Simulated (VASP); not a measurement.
Here is a VASP 6.6.1 calculation.

INCAR

```
SYSTEM = LaBe13
PREC     = Accurate       ! precision mode
ENCUT    = 520            ! plane-wave cutoff, eV
EDIFF    = 1E-8           ! SCF threshold, eV
ISMEAR   = -1             ! smearing method
SIGMA    = 0.05           ! smearing width, eV
LREAL    = Auto         
LASPH    = .True.         ! aspherical terms in the spheres
NELM     = 80             ! most SCF steps
ALGO     = Fast           ! electronic algorithm
ISIF     = 2              ! what is computed and relaxed
LWAVE    = .False.        ! write WAVECAR
LCHARG   = .False.        ! write CHGCAR
GGA      = PE             ! functional
LEFG     = .True.       
NBANDS   = 57             ! bands
```

The input KPOINTS:

```
regular mesh
0
Gamma
  5 5 5
  0 0 0
```

File POSCAR:

```
LaBe13
1.0
    0.0000000000      5.2037354000      5.2037354000
    5.2037354000      0.0000000000      5.2037354000
    5.2037354000      5.2037354000      0.0000000000
La Be
2 26
Direct
    0.7500000000      0.7500000000      0.7500000000
    0.2500000000      0.2500000000      0.2500000000
    0.0000000000      0.0000000000      0.0000000000
    0.5000000000      0.5000000000      0.5000000000
    0.2874247000      0.0629703200      0.7125753000
    0.7125753000      0.9370296800      0.2874247000
    0.0629703200      0.2874247000      0.9370296800
    0.9370296800      0.7125753000      0.0629703200
    0.7874247000      0.4370296800      0.2125753000
    0.2125753000      0.5629703200      0.7874247000
    0.4370296800      0.7874247000      0.5629703200
    0.5629703200      0.2125753000      0.4370296800
    0.7125753000      0.2874247000      0.0629703200
    0.2874247000      0.7125753000      0.9370296800
    0.9370296800      0.0629703200      0.2874247000
    0.0629703200      0.9370296800      0.7125753000
    0.2125753000      0.7874247000      0.4370296800
    0.7874247000      0.2125753000      0.5629703200
    0.5629703200      0.4370296800      0.7874247000
    0.4370296800      0.5629703200      0.2125753000
    0.0629703200      0.7125753000      0.2874247000
    0.9370296800      0.2874247000      0.7125753000
    0.2874247000      0.9370296800      0.0629703200
    0.7125753000      0.0629703200      0.9370296800
    0.4370296800      0.2125753000      0.7874247000
    0.5629703200      0.7874247000      0.2125753000
    0.7874247000      0.5629703200      0.4370296800
    0.2125753000      0.4370296800      0.5629703200
```

Potentials or basis: VASP PAW PBE potentials, release 64 (La, Be).

Command:

```bash
$ cat potpaw_PBE.64/La/POTCAR potpaw_PBE.64/Be/POTCAR > POTCAR
$ mpirun -np 1 vasp_std > vasp.out
```

Task: Estimate the largest force.

Result: 0.041 eV/Å.

Task: Predict the pressure.

Result: -0.6 GPa.

Task: Predict the band gap on the k mesh.

Result: None (metal or under the smearing width).

Electric field gradients, principal values (V/Å²):
```
 atom     Vxx     Vyy    Vzz
 1 La   0.000   0.000  0.001
 2 La   0.000   0.000  0.001
 3 Be   0.000   0.000  0.000
 4 Be   0.000   0.000  0.000
 5 Be  -0.268  -1.499  1.767
 6 Be  -0.268  -1.499  1.767
 7 Be  -0.268  -1.499  1.767
 8 Be  -0.268  -1.499  1.767
 9 Be  -0.268  -1.499  1.767
10 Be  -0.268  -1.499  1.767
11 Be  -0.268  -1.499  1.767
12 Be  -0.268  -1.499  1.767
13 Be  -0.268  -1.499  1.767
14 Be  -0.268  -1.499  1.767
15 Be  -0.268  -1.499  1.767
16 Be  -0.268  -1.499  1.767
17 Be  -0.268  -1.499  1.767
18 Be  -0.268  -1.499  1.767
19 Be  -0.268  -1.499  1.767
20 Be  -0.268  -1.499  1.767
21 Be  -0.268  -1.499  1.767
22 Be  -0.268  -1.499  1.767
23 Be  -0.268  -1.499  1.767
24 Be  -0.268  -1.499  1.767
25 Be  -0.268  -1.499  1.767
26 Be  -0.268  -1.499  1.767
27 Be  -0.268  -1.499  1.767
28 Be  -0.268  -1.499  1.767
```

The run has no spin-orbit coupling, so splittings on La are missing.

Time and hardware: the VASP run behind this (28 atoms in its input) took 30 min (wall time) on one MPI rank of Intel Xeon Platinum 8375C (Ice Lake). The host was shared, so the time is rough.
